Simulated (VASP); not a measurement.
# SrCd (P1) in VASP: a series of runs, part 2 of 2

VASP 6.6.1.

**3. Single point, PBEsol**

Input file INCAR:

```
SYSTEM = SrCd
ALGO = Normal
EDIFF = 1E-6
ENCUT = 520
GGA = PS
ISIF = 2
ISMEAR = -1
LASPH = .True.
LCHARG = .False.
LREAL = .False.
LWAVE = .False.
NBANDS = 30
NELM = 100
PREC = Accurate
SIGMA = 0.08
```

Input file KPOINTS:

```
k-points
0
Gamma
  3 5 5
  0 0 0
```

Input file POSCAR:

```
SrCd
1.0
    8.0060000000      0.0000000000      0.0000000000
    0.0000000000      4.0030000000      0.0000000000
    0.0000000000      0.0000000000      4.0030000000
Sr Cd
2 2
Direct
    0.2132786660      0.5046702473      0.5018820884
    0.7545627030      0.5043502373      0.4987137147
    0.0073749688      0.0139323008      0.0065413440
    0.5176908569     -0.0209632775     -0.0070057457
```

Potentials or basis: VASP PAW PBE potentials, release 64 (Sr_sv, Cd).

Run with:

```
cat potpaw_PBE.64/Sr_sv/POTCAR potpaw_PBE.64/Cd/POTCAR > POTCAR
mpirun -np 1 vasp_std > vasp.out
```

OUTCAR:

```text
SYSTEM = SrCd
   EDIFF = 1E-6
   ENCUT = 520
   GGA = PS
   ISIF = 2
   ISMEAR = -1
   LASPH = .True.
   LREAL = .False.
   NELM = 100
   PREC = Accurate

 ion  position               nearest neighbor table
   1  0.213  0.505  0.502-   3 3.24   3 3.26   3 3.29   3 3.31   4 3.66   2 3.67   4 3.70   4 3.77
                             4 3.81   2 4.33
   2  0.755  0.504  0.499-   4 3.33   4 3.36   3 3.44   4 3.45   3 3.48   4 3.48   3 3.48   3 3.52
                             1 3.67   1 4.33
   3  0.007  0.014  0.007-   1 3.24   1 3.26   1 3.29   1 3.31   2 3.44   2 3.48   2 3.48   2 3.52

   4  0.518  0.979  0.993-   2 3.33   2 3.36   2 3.45   2 3.48   1 3.66   1 3.70   1 3.77   1 3.81

  LATTYP: Found a simple tetragonal cell.
 ALAT       =     4.0030000000
 C/A-ratio  =     2.0000000000

  Lattice vectors:

 A1 = (   0.0000000000,   4.0030000000,   0.0000000000)
 A2 = (   0.0000000000,   0.0000000000,   4.0030000000)
 A3 = (   8.0060000000,   0.0000000000,   0.0000000000)

Analysis of symmetry for initial positions (statically):
=====================================================================
 Subroutine PRICEL returns:
[... 175 lines left out ...]

 val. band max:        2.0500455580   @ k =   0.0000   0.2000   0.4000
 cond. band min:       2.1752042609   @ k =   0.3333   0.4000  -0.4000
 fundamental gap:      0.1251587029
 Fermi energy:         2.1664943660

 k-point     1 :       0.0000    0.0000    0.0000
  band No.  band energies     occupation
      1     -33.5549      2.00000
      2     -33.5073      2.00000
      3     -15.7812      2.00000
      4     -15.5170      2.00000
      5     -15.5166      2.00000
      6     -15.4776      2.00000
[... 781 lines left out ...]
     29       6.0699      0.00000
     30       6.3380      0.00000

 [... further k-points ...]

------------------------ aborting loop because EDIFF is reached ----------------------------------------

  FORCE on cell =-STRESS in cart. coord.  units (eV):
  Direction    XX          YY          ZZ          XY          YZ          ZX
  --------------------------------------------------------------------------------------
  -------------------------------------------------------------------------------------
  Total        0.5161020     -0.0652574     -0.0419668     -0.1026934      0.0223984     -0.0199338
  in kB        6.4455403     -0.8149928     -0.5241184     -1.2825266      0.2797307     -0.2489504
  external PRESSURE =       1.7021430 kB  Pullay stress =       0.0000000 kB

 VOLUME and BASIS-vectors are now :
 -----------------------------------------------------------------------------
  energy-cutoff  :      520.00
  volume of cell :      128.29
      direct lattice vectors                 reciprocal lattice vectors
     8.006000000  0.000000000  0.000000000     0.124906320  0.000000000  0.000000000
     0.000000000  4.003000000  0.000000000     0.000000000  0.249812641  0.000000000
     0.000000000  0.000000000  4.003000000     0.000000000  0.000000000  0.249812641

 POSITION                                       TOTAL-FORCE (eV/Angst)
 -----------------------------------------------------------------------------------
      1.70751      2.02019      2.00903         1.118646      0.040741      0.024576
      6.04103      2.01891      1.99635        -0.253131     -0.087209      0.001183
      0.05904      0.05577      0.02619        -0.453981     -0.118277     -0.069268
      4.14463      3.91908      3.97496        -0.411534      0.164745      0.043509
 -----------------------------------------------------------------------------------
    total drift:                               -0.000284      0.000375      0.000134

  FREE ENERGIE OF THE ION-ELECTRON SYSTEM (eV)
  ---------------------------------------------------
  free  energy   TOTEN  =        -7.2309908547 eV

  energy  without entropy=       -7.1781684444  energy(sigma->0) =       -7.20457965
```

OSZICAR:

```text
N       E                     dE             d eps       ncg     rms          rms(c)
DAV:   1     0.307961944499E+03    0.30796E+03   -0.21892E+04  2280   0.136E+03
DAV:   2     0.114939331632E+02   -0.29647E+03   -0.28783E+03  2490   0.349E+02
DAV:   3    -0.702061089580E+01   -0.18515E+02   -0.18373E+02  3576   0.756E+01
DAV:   4    -0.759790171389E+01   -0.57729E+00   -0.57570E+00  3132   0.956E+00
DAV:   5    -0.761441930815E+01   -0.16518E-01   -0.16516E-01  3120   0.117E+00    0.254E+01
DAV:   6    -0.724897176532E+01    0.36545E+00   -0.13121E+00  2618   0.738E+00    0.133E+01
DAV:   7    -0.723340547729E+01    0.15566E-01   -0.15085E-01  2642   0.215E+00    0.174E+00
DAV:   8    -0.723101576496E+01    0.23897E-02   -0.21184E-02  3370   0.956E-01    0.364E-01
DAV:   9    -0.723093091146E+01    0.84854E-04   -0.15038E-03  2694   0.196E-01    0.560E-02
DAV:  10    -0.723097376999E+01   -0.42859E-04   -0.22025E-04  3418   0.510E-02    0.307E-02
DAV:  11    -0.723098499405E+01   -0.11224E-04   -0.56215E-06  2428   0.128E-02    0.161E-02
DAV:  12    -0.723099090995E+01   -0.59159E-05   -0.26330E-06  2122   0.102E-02    0.537E-03
DAV:  13    -0.723099085468E+01    0.55270E-07   -0.16323E-07  1608   0.249E-03
   1 F= -.72309909E+01 E0= -.72045796E+01  d E =-.528224E-01
```

stdout:

```text
POSCAR found type information on POSCAR SrCd
 POSCAR found :  2 types and       4 ions
 scaLAPACK will be used
 -----------------------------------------------------------------------------
|                                                                             |
|                                                                             |
|     You enforced a specific xc type in the INCAR file but a different       |
|     I HOPE YOU KNOW WHAT YOU ARE DOING!                                     |
|                                                                             |
 -----------------------------------------------------------------------------

 LDA part: xc-table for (Slater+PW92), standard interpolation
 POSCAR, INCAR and KPOINTS ok, starting setup
 FFT: planning ... GRIDC
 FFT: planning ... GRID_SOFT
 FFT: planning ... GRID
 WAVECAR not read
 entering main loop
```

Wall time 74 s (1 thread of AMD EPYC 9R45 (Zen 5), shared host); peak memory 0.27 GiB.

What came out:

| Property | Result |
| --- | --- |
| Free energy | -7.2310 eV |
| Pressure | 0.2 GPa |
| Largest force | 1.120 eV/Å |
| Band gap on the k mesh | zero (bands 22 and 23 overlap by 1.76 eV) |

Forces in eV/Å, atoms in the order of the input:
```
Sr   1.119  0.041  0.025
Sr  -0.253 -0.087  0.001
Cd  -0.454 -0.118 -0.069
Cd  -0.412  0.165  0.044
```

Levels at points of the mesh, in eV from the Fermi level:
| k point | band 20 | band 21 | band 22 | band 23 | band 24 | band 25 |
| --- | --- | --- | --- | --- | --- | --- |
| (0.00, 0.00, 0.00) | -3.65 | -2.40 | 1.23 | 1.27 | 1.73 | 2.17 |

Caveat: the PAW data sets were made with another functional, which shifts forces and pressure a little.

**4. Single point, PBEsol**

Input file INCAR:

```
SYSTEM = SrCd
  ALGO = Normal
  EDIFF = 1E-6
  ENCUT = 520
  GGA = PS
  ISIF = 2
  ISMEAR = -1
  LASPH = .TRUE.
  LCHARG = .TRUE.
  LELF = .TRUE.
  LREAL = .FALSE.
  LVHAR = .TRUE.
  LWAVE = .FALSE.
  NBANDS = 30
  NELM = 100
  PREC = Accurate
  SIGMA = 0.08
```

Input file KPOINTS:

```
k-points
0
G
  3 5 5
  0 0 0
```

Input file POSCAR:

```
SrCd
1.0
    8.0060000000      0.0000000000      0.0000000000
    0.0000000000      4.0030000000      0.0000000000
    0.0000000000      0.0000000000      4.0030000000
Sr Cd
2 2
Direct
    0.2299811391      0.5023195104      0.5009123158
    0.7526665001      0.5023942043      0.4993424931
    0.0041769923      0.0071926055      0.0034084437
    0.5093481139     -0.0108666000     -0.0036070447
```

Run with:

```
cat potpaw_PBE.64/Sr_sv/POTCAR potpaw_PBE.64/Cd/POTCAR > POTCAR
mpirun -np 1 vasp_std > vasp.out
```

Wall time 68 s (1 thread of AMD EPYC 9R45 (Zen 5), shared host); peak memory 0.26 GiB.

The run converged. Its results:

* Free energy: -7.3898 eV
* Pressure: -0.3 GPa
* Largest force: 0.618 eV/Å
* Band gap on the k mesh: zero (bands 22 and 23 overlap by 1.81 eV)

Forces in eV/Å, atoms in the order of the input:
```
Sr   0.618 -0.001  0.004
Sr  -0.144 -0.040  0.003
Cd  -0.231 -0.052 -0.032
Cd  -0.243  0.092  0.025
```

Stress tensor (GPa, compression positive):
```
 0.01 -0.04 -0.01
-0.04 -0.50  0.01
-0.01  0.01 -0.50
```

Levels at points of the mesh, in eV from the Fermi level:
| k point | band 20 | band 21 | band 22 | band 23 | band 24 | band 25 |
| --- | --- | --- | --- | --- | --- | --- |
| (0.00, 0.00, 0.00) | -3.61 | -2.43 | 1.31 | 1.32 | 1.74 | 2.24 |

Caveat: the PAW data sets were made with another functional, which shifts forces and pressure a little.

**5. Single point, PBEsol**

Input file INCAR:

```
SYSTEM = SrCd
PREC = Accurate
ENCUT = 520
EDIFF = 1E-6
ISMEAR = -1
SIGMA = 0.08
LREAL = .False.
LASPH = .True.
NELM = 100
ALGO = Normal
ISIF = 2
LWAVE = .False.
LCHARG = .False.
GGA = PS
NBANDS = 30
```

Input file KPOINTS:

```
regular mesh
0
Gamma
  3 5 5
  0 0 0
```

Input file POSCAR:

```
SrCd
1.0
    8.0060000000      0.0000000000      0.0000000000
    0.0000000000      4.0030000000      0.0000000000
    0.0000000000      0.0000000000      4.0030000000
Sr Cd
2 2
Direct
    0.2132790407      0.5046702473      0.5018820884
    0.7545630777      0.5043502373      0.4987137147
    0.0073744691      0.0139320510      0.0065410942
    0.5176906070     -0.0209630277     -0.0070054959
```

Run with:

```
cat potpaw_PBE.64/Sr_sv/POTCAR potpaw_PBE.64/Cd/POTCAR > POTCAR
mpirun -np 1 vasp_std > vasp.out
```

It took 68 s on 1 thread of AMD EPYC 9R45 (Zen 5), shared host; peak memory 0.27 GiB.

It converged, with:

| Item | Value |
| --- | --- |
| Free energy | -7.2310 eV |
| Pressure | 0.2 GPa |
| Largest force | 1.120 eV/Å |
| Band gap on the k mesh | zero (bands 22 and 23 overlap by 1.76 eV) |

Forces in eV/Å, atoms in the order of the input:
```
Sr   1.119  0.041  0.025
Sr  -0.253 -0.087  0.001
Cd  -0.454 -0.118 -0.069
Cd  -0.412  0.165  0.044
```

Stress tensor (GPa, compression positive):
```
 0.64 -0.13 -0.02
-0.13 -0.08  0.03
-0.02  0.03 -0.05
```

Levels at points of the mesh, in eV from the Fermi level:
| k point | band 20 | band 21 | band 22 | band 23 | band 24 | band 25 |
| --- | --- | --- | --- | --- | --- | --- |
| (0.00, 0.00, 0.00) | -3.65 | -2.40 | 1.23 | 1.27 | 1.73 | 2.17 |

Caveat: the PAW data sets were made with another functional, which shifts forces and pressure a little.

The gap in the log of VASP goes by the Fermi energy; the results here count the filled bands.